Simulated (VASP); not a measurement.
# CaNiN (P4_2/mmc) in VASP: notebook

The runs below take CaNiN through single point, with PBE.

Program: VASP 6.6.1. These are calculated values, not measurements. Logs are shortened: lines on timing, memory, paths and dates and some standing lists are left out, and cuts for length are marked.

## Step 1: Starting point

It takes space group P4_2/mmc (No. 131, tetragonal). Conventional cell: a = 3.581 Å, b = 3.581 Å, c = 7.010 Å, α = 90.00°, β = 90.00°, γ = 90.00°. Ca (site symmetry -4m2) has 4 N at 2.51 Å as nearest neighbours. Around Ni (site symmetry mmm) lie 2 N at 1.79 Å. Around N (site symmetry mmm) lie 2 Ni at 1.79 Å.

## Step 2: Single point, PBE

Contents of INCAR:

```
SYSTEM = CaNiN
  ALGO = Normal
  EDIFF = 1E-6
  ENCUT = 520
  GGA = PE
  ISIF = 2
  ISMEAR = -1
  LASPH = .TRUE.
  LCHARG = .FALSE.
  LREAL = .FALSE.
  LWAVE = .FALSE.
  NBANDS = 34
  NELM = 100
  PREC = Accurate
  SIGMA = 0.1
```

Contents of KPOINTS:

```
k-points
0
G
  5 5 3
  0 0 0
```

Contents of POSCAR:

```
CaNiN
1.0
    3.5809970000      0.0000000000      0.0000000000
    0.0000000000      3.5809970000      0.0000000000
    0.0000000000      0.0000000000      7.0097910000
Ca Ni N
2 2 2
Direct
    0.0000000000      0.0000000000      0.2500000000
    0.0000000000      0.0000000000      0.7500000000
    0.5000000000      0.5000000000      0.0000000000
    0.5000000000      0.5000000000      0.5000000000
    0.0000000000      0.5000000000      0.0000000000
    0.5000000000      0.0000000000      0.5000000000
```

Potentials or basis: VASP PAW PBE potentials, release 64 (Ca_sv, Ni, N).

Launch:

```bash
$ cat potpaw_PBE.64/Ca_sv/POTCAR potpaw_PBE.64/Ni/POTCAR potpaw_PBE.64/N/POTCAR > POTCAR
$ mpirun -np 1 vasp_std > vasp.out
```

OUTCAR:

```text
SYSTEM = CaNiN
   EDIFF = 1E-6
   ENCUT = 520
   GGA = PE
   ISIF = 2
   ISMEAR = -1
   LASPH = .TRUE.
   LREAL = .FALSE.
   NELM = 100
   PREC = Accurate

 ion  position               nearest neighbor table
   1  0.000  0.000  0.250-   3 3.08   4 3.08   3 3.08   4 3.08   3 3.08   4 3.08   3 3.08   4 3.08

   2  0.000  0.000  0.750-   3 3.08   4 3.08   3 3.08   4 3.08   3 3.08   4 3.08   3 3.08   4 3.08

   3  0.500  0.500  0.000-   5 1.79   5 1.79   1 3.08   1 3.08   2 3.08   1 3.08   2 3.08   2 3.08
                             1 3.08   2 3.08
   4  0.500  0.500  0.500-   6 1.79   6 1.79   1 3.08   1 3.08   2 3.08   2 3.08   1 3.08   2 3.08
                             1 3.08   2 3.08
   5  0.000  0.500  0.000-   3 1.79   3 1.79
   6  0.500  0.000  0.500-   4 1.79   4 1.79

  LATTYP: Found a simple tetragonal cell.
 ALAT       =     3.5809970000
 C/A-ratio  =     1.9574970323

  Lattice vectors:

 A1 = (   3.5809970000,   0.0000000000,   0.0000000000)
 A2 = (   0.0000000000,   3.5809970000,   0.0000000000)
 A3 = (   0.0000000000,   0.0000000000,   7.0097910000)

Analysis of symmetry for initial positions (statically):
=====================================================================
 Subroutine PRICEL returns:
 Original cell was already a primitive cell.

 Routine SETGRP: Setting up the symmetry group for a
 simple tetragonal supercell.

 Subroutine GETGRP returns: Found 16 space group operations
 (whereof  8 operations were pure point group operations)
 out of a pool of 16 trial point group operations.

The static configuration has the point symmetry D_2h.
 The point group associated with its full space group is D_4h.

Analysis of symmetry for dynamics (positions and initial velocities):
=====================================================================
 Subroutine PRICEL returns:
 Original cell was already a primitive cell.

 Routine SETGRP: Setting up the symmetry group for a
 simple tetragonal supercell.

 Subroutine GETGRP returns: Found 16 space group operations
 (whereof  8 operations were pure point group operations)
 out of a pool of 16 trial point group operations.

The dynamic configuration has the point symmetry D_2h.
 The point group associated with its full space group is D_4h.

 Subroutine INISYM returns: Found 16 space group operations
 (whereof  8 operations are pure point group operations),
 and found     1 'primitive' translations

----------------------------------------------------------------------------------------

                                     Primitive cell

  volume of cell :      89.8903

  direct lattice vectors                    reciprocal lattice vectors
     3.580997000  0.000000000  0.000000000     0.279251840  0.000000000  0.000000000
     0.000000000  3.580997000  0.000000000     0.000000000  0.279251840  0.000000000
     0.000000000  0.000000000  7.009791000     0.000000000  0.000000000  0.142657606

  length of vectors
     3.580997000  3.580997000  7.009791000     0.279251840  0.279251840  0.142657606

  position of ions in fractional coordinates (direct lattice)
     0.000000000  0.000000000  0.250000000
     0.000000000  0.000000000  0.750000000
     0.500000000  0.500000000  0.000000000
     0.500000000  0.500000000  0.500000000
     0.000000000  0.500000000  0.000000000
     0.500000000  0.000000000  0.500000000

  ion indices of the primitive-cell ions
   primitive index   ion index
                 1           1
                 2           2
                 3           3
                 4           4
                 5           5
                 6           6

----------------------------------------------------------------------------------------

 KPOINTS: k-points

Automatic generation of k-mesh.
 Grid dimensions read from file:
 generate k-points for:    5    5    3

 Generating k-lattice:

  Cartesian coordinates                     Fractional coordinates (reciprocal lattice)
     0.055850368  0.000000000  0.000000000     0.200000000  0.000000000  0.000000000
     0.000000000  0.055850368  0.000000000     0.000000000  0.200000000  0.000000000
     0.000000000  0.000000000  0.047552535     0.000000000  0.000000000  0.333333333

  Length of vectors
     0.055850368  0.055850368  0.047552535

  Shift w.r.t. Gamma in fractional coordinates (k-lattice)
     0.000000000  0.000000000  0.000000000

 Subroutine IBZKPT returns following result:
 ===========================================

 Found     12 irreducible k-points:

 Following reciprocal coordinates:
            Coordinates               Weight
  0.000000  0.000000  0.000000      1.000000
  0.200000  0.000000  0.000000      4.000000
  0.400000  0.000000  0.000000      4.000000
  0.200000  0.200000  0.000000      4.000000
  0.400000  0.200000  0.000000      8.000000
  0.400000  0.400000  0.000000      4.000000
  0.000000  0.000000  0.333333      2.000000
  0.200000  0.000000  0.333333      8.000000
  0.400000  0.000000  0.333333      8.000000
  0.200000  0.200000  0.333333      8.000000
  0.400000  0.200000  0.333333     16.000000
  0.400000  0.400000  0.333333      8.000000
   k-points           NKPTS =     12   k-points in BZ     NKDIM =     12   number of bands    NBANDS=     34
   number of dos      NEDOS =    301   number of ions     NIONS =      6
   total plane-waves  NPLWV =  42336
   dimension x,y,z NGX =    28 NGY =   28 NGZ =   54
   dimension x,y,z NGXF=    56 NGYF=   56 NGZF=  108
   ions per type =               2   2   2
   NGX,Y,Z   is equivalent  to a cutoff of  13.00, 13.00, 12.81 a.u.
   NGXF,Y,Z  is equivalent  to a cutoff of  26.00, 26.00, 25.61 a.u.
 SYSTEM =  CaNiN
   PREC   = accura    normal or accurate (medium, high low for compatibility)
   ISTART =      0    job   : 0-new  1-cont  2-samecut
   ICHARG =      2    charge: 1-file 2-atom 10-const
   ISPIN  =      1    spin polarized calculation?
   LNONCOLLINEAR =      F non collinear calculations
   LSORBIT =      F    spin-orbit coupling
   LASPH  =      T    aspherical Exc in radial PAW
   ENCUT  =  520.0 eV  38.22 Ry    6.18 a.u.   6.66  6.66 13.03*2*pi/ulx,y,z
   NELM   =    100;   NELMIN=  2; NELMDL= -5     # of ELM steps
   EDIFF  = 0.1E-05   stopping-criterion for ELM
   LREAL  =      F    real-space projection
   EDIFFG = 0.1E-04   stopping-criterion for IOM
   NSW    =      0    number of steps for IOM
   IBRION =     -1    ionic relax: 0-MD 1-quasi-New 2-CG
   NFREE  =      0    steps in history (QN), initial steepest desc. (CG)
   ISIF   =      2    stress and relaxation
   ISYM   =      2    0-nonsym 1-usesym 2-fastsym
   POTIM  = 0.5000    time-step for ionic-motion
   TEBEG  =    0.0;   TEEND  =   0.0 temperature during run
   PSTRESS=    0.0 pullay stress
   NELECT =      50.0000    total number of electrons
   NUPDOWN=      -1.0000    fix difference up-down
   EMIN   =  10.00;   EMAX   =-10.00  energy-range for DOS
   EFERMI =   0.00;   METHOD = LEGACY
   ISMEAR =    -1;   SIGMA  =   0.10  broadening in eV -4-tet -1-fermi 0-gaus
   EFERMI_NEDOS =   21; number of points for ismear=-14 and -15
   IALGO  =     38    algorithm
   IMIX   =      4    mixing-type and parameters
     AMIX     =   0.40;   BMIX     =  1.00
     AMIX_MAG =   1.60;   BMIX_MAG =  1.00
  volume/ion in A,a.u.               =      14.98       101.10
  Fermi-wavevector in a.u.,A,eV,Ry     =   1.346358  2.544247 24.663001  1.812679
  Thomas-Fermi vector in A             =   2.474196
   LORBIT       =      0    0 simple, 1 ext, 2 COOP (PROOUT), +10 PAW based schemes
   GGA     = PE    functional components
   LHFCALC =     F    Hartree Fock is set to
   AEXX    =    0.0000 exact exchange contribution
   IVDW    =     0    specifies the selected vdW correction
   LEPSILON=     F    determine dielectric tensor
   LRPA    =     F    only Hartree local field effects (RPA)
 non-spin polarized calculation
  energy-cutoff  :      520.00
  volume of cell :       89.89
 maximum number of plane-waves:      2433
 NGX is ok and might be reduce to    28
   NGX = 13   NGY = 13   NGZ = 27

 number of electron      50.0000034 magnetization

 Free energy of the ion-electron system (eV)
  ---------------------------------------------------
  ext. energy  EPLUGINS =         0.00000000
  ---------------------------------------------------
  free energy    TOTEN  =       -35.53635081 eV

  energy without entropy =      -35.39550905  energy(sigma->0) =      -35.46592993

 E-fermi :   5.0770     XC(G=0): -10.5910

 val. band max:        5.0376727107   @ k =   0.4000   0.0000   0.0000
 cond. band min:       5.0934669588   @ k =   0.4000   0.2000   0.0000
 fundamental gap:      0.0557942480
 Fermi energy:         5.0769929656

 k-point     1 :       0.0000    0.0000    0.0000
  band No.  band energies     occupation
      1     -35.0618      2.00000
      2     -35.0382      2.00000
      3     -16.3778      2.00000
      4     -16.0665      2.00000
      5     -16.0665      2.00000
      6     -16.0321      2.00000
[... 26 lines left out ...]
     33      10.6977      0.00000
     34      10.7428      0.00000

 k-point     2 :       0.2000    0.0000    0.0000
  band No.  band energies     occupation
      1     -35.0557      2.00000
      2     -35.0326      2.00000
      3     -16.3482      2.00000
      4     -16.1626      2.00000
      5     -16.1078      2.00000
      6     -16.0600      2.00000
[... 26 lines left out ...]
     33      10.4055      0.00000
     34      10.6811      0.00000

 k-point     3 :       0.4000    0.0000    0.0000
  band No.  band energies     occupation
      1     -35.0457      2.00000
      2     -35.0235      2.00000
      3     -16.3319      2.00000
      4     -16.2795      2.00000
      5     -16.2267      2.00000
      6     -16.0494      2.00000
[... 26 lines left out ...]
     33       9.9681      0.00000
     34      10.2666      0.00000

 k-point     4 :       0.2000    0.2000    0.0000
  band No.  band energies     occupation
      1     -35.0497      2.00000
      2     -35.0270      2.00000
      3     -16.3216      2.00000
      4     -16.1642      2.00000
      5     -16.1408      2.00000
      6     -16.1018      2.00000
[... 26 lines left out ...]
     33       9.9555      0.00000
     34      10.7173      0.00000

 k-point     5 :       0.4000    0.2000    0.0000
  band No.  band energies     occupation
      1     -35.0399      2.00000
      2     -35.0179      2.00000
      3     -16.3154      2.00000
      4     -16.2609      2.00000
      5     -16.2182      2.00000
      6     -16.1346      2.00000
[... 26 lines left out ...]
     33      10.0492      0.00000
     34      10.4320      0.00000

 k-point     6 :       0.4000    0.4000    0.0000
  band No.  band energies     occupation
      1     -35.0304      2.00000
      2     -35.0089      2.00000
      3     -16.2905      2.00000
      4     -16.2875      2.00000
      5     -16.2091      2.00000
      6     -16.2050      2.00000
[... 26 lines left out ...]
     33      10.4987      0.00000
     34      10.9355      0.00000

 k-point     7 :       0.0000    0.0000    0.3333
  band No.  band energies     occupation
      1     -35.0559      2.00000
      2     -35.0441      2.00000
      3     -16.2848      2.00000
      4     -16.0896      2.00000
      5     -16.0589      2.00000
      6     -16.0589      2.00000
[... 26 lines left out ...]
     33      10.4137      0.00000
     34      10.4897      0.00000

 k-point     8 :       0.2000    0.0000    0.3333
  band No.  band energies     occupation
      1     -35.0499      2.00000
      2     -35.0384      2.00000
      3     -16.2637      2.00000
      4     -16.1547      2.00000
      5     -16.1188      2.00000
      6     -16.0665      2.00000
[... 26 lines left out ...]
     33      10.3092      0.00000
     34      10.5370      0.00000

 k-point     9 :       0.4000    0.0000    0.3333
  band No.  band energies     occupation
      1     -35.0402      2.00000
      2     -35.0290      2.00000
      3     -16.3136      2.00000
      4     -16.2417      2.00000
      5     -16.2073      2.00000
      6     -16.0438      2.00000
[... 26 lines left out ...]
     33      10.1306      0.00000
     34      10.2390      0.00000

 k-point    10 :       0.2000    0.2000    0.3333
  band No.  band energies     occupation
      1     -35.0440      2.00000
      2     -35.0327      2.00000
      3     -16.2444      2.00000
      4     -16.1586      2.00000
      5     -16.1279      2.00000
      6     -16.1117      2.00000
[... 26 lines left out ...]
     33      10.0707      0.00000
     34      10.7967      0.00000

 k-point    11 :       0.4000    0.2000    0.3333
  band No.  band energies     occupation
      1     -35.0344      2.00000
      2     -35.0234      2.00000
      3     -16.2994      2.00000
      4     -16.2318      2.00000
      5     -16.1955      2.00000
      6     -16.1224      2.00000
[... 26 lines left out ...]
     33      10.4356      0.00000
     34      10.7231      0.00000

 k-point    12 :       0.4000    0.4000    0.3333
  band No.  band energies     occupation
      1     -35.0250      2.00000
      2     -35.0143      2.00000
      3     -16.2767      2.00000
      4     -16.2765      2.00000
      5     -16.2161      2.00000
      6     -16.2151      2.00000
[... 26 lines left out ...]
     33      10.8754      0.00000
     34      10.9411      0.00000

------------------------ aborting loop because EDIFF is reached ----------------------------------------

  FORCE on cell =-STRESS in cart. coord.  units (eV):
  Direction    XX          YY          ZZ          XY          YZ          ZX
  --------------------------------------------------------------------------------------
  -------------------------------------------------------------------------------------
  Total       -0.6725531     -0.6725531      0.3471428      0.0000000      0.0000000      0.0000000
  in kB      -11.9873774    -11.9873774      6.1873661      0.0000000      0.0000000      0.0000000
  external PRESSURE =      -5.9291295 kB  Pullay stress =       0.0000000 kB

 VOLUME and BASIS-vectors are now :
 -----------------------------------------------------------------------------
  energy-cutoff  :      520.00
  volume of cell :       89.89
      direct lattice vectors                 reciprocal lattice vectors
     3.580997000  0.000000000  0.000000000     0.279251840  0.000000000  0.000000000
     0.000000000  3.580997000  0.000000000     0.000000000  0.279251840  0.000000000
     0.000000000  0.000000000  7.009791000     0.000000000  0.000000000  0.142657606

 POSITION                                       TOTAL-FORCE (eV/Angst)
 -----------------------------------------------------------------------------------
      0.00000      0.00000      1.75245         0.000000     -0.000000     -0.000000
      0.00000      0.00000      5.25734        -0.000000      0.000000      0.000000
      1.79050      1.79050      0.00000         0.000000     -0.000000     -0.000000
      1.79050      1.79050      3.50490         0.000000     -0.000000     -0.000000
      0.00000      1.79050      0.00000         0.000000     -0.000000     -0.000000
      1.79050      0.00000      3.50490         0.000000     -0.000000     -0.000000
 -----------------------------------------------------------------------------------
    total drift:                                0.000000      0.000000      0.000000

  FREE ENERGIE OF THE ION-ELECTRON SYSTEM (eV)
  ---------------------------------------------------
  free  energy   TOTEN  =       -35.5363508133 eV

  energy  without entropy=      -35.3955090537  energy(sigma->0) =      -35.46592993
```

It took 58 s on 1 thread of Intel Xeon Platinum 8559C (Emerald Rapids), shared host; peak memory 0.19 GiB.

What came out:

```yaml
Free_energy: -35.5364 eV
Pressure: -0.6 GPa
Band_gap_on_the_k_mesh: none (metal or under the smearing width)
```

Levels at points of the mesh, in eV from the Fermi level:
```csv
k point,band 23,band 24,band 25,band 26,band 27,band 28
"(0.00, 0.00, 0.00)",-2.02,-1.47,-1.47,-1.24,1.36,1.72
```

Caveat: the run has no spin polarisation.

## Step 3: Single point, PBE

Contents of INCAR:

```
ALGO     = Normal         # electronic algorithm
EDIFF    = 1E-7           # SCF threshold, eV
ENCUT    = 520            # plane-wave cutoff, eV
GGA      = PE             # functional
ISIF     = 2              # what is computed and relaxed
ISMEAR   = 1              # smearing method
LASPH    = True           # aspherical terms in the spheres
LCHARG   = True           # write CHGCAR
LELF     = True           # ELF
LREAL    = False          # projectors in reciprocal space
LVHAR    = True         
LWAVE    = False          # write WAVECAR
NBANDS   = 34             # bands
NELM     = 80             # most SCF steps
PREC     = Accurate       # precision mode
SIGMA    = 0.1            # smearing width, eV
```

Contents of KPOINTS:

```
k-points
0
Gamma
  5 5 3
```

POSCAR is that of step 2.

Potentials or basis: VASP PAW PBE potentials, release 64 (Ca_sv, Ni, N).

Launch:

```bash
$ cat potpaw_PBE.64/Ca_sv/POTCAR potpaw_PBE.64/Ni/POTCAR potpaw_PBE.64/N/POTCAR > POTCAR
$ mpirun -np 1 vasp_std > vasp.out
```

Wall time 62 s (1 thread of Intel Xeon Platinum 8559C (Emerald Rapids), shared host); peak memory 0.19 GiB.

It converged, with:

```yaml
Free_energy: -35.4545 eV
Pressure: -0.8 GPa
Band_gap_on_the_k_mesh: none (metal or under the smearing width)
```

Stress tensor (GPa, compression positive):
```
-1.61  0.00  0.00
 0.00 -1.61  0.00
 0.00  0.00  0.90
```

Levels at points of the mesh, in eV from the Fermi level:
```tsv
k point	band 22	band 23	band 24	band 25	band 26	band 27	band 28	band 29
(0.00, 0.00, 0.00)	-2.12	-2.07	-1.52	-1.52	-1.27	1.31	1.66	2.58
```

Caveat: the run has no spin polarisation. Spin polarisation is off, so any magnetic state and its effect on volume and gap are missing.
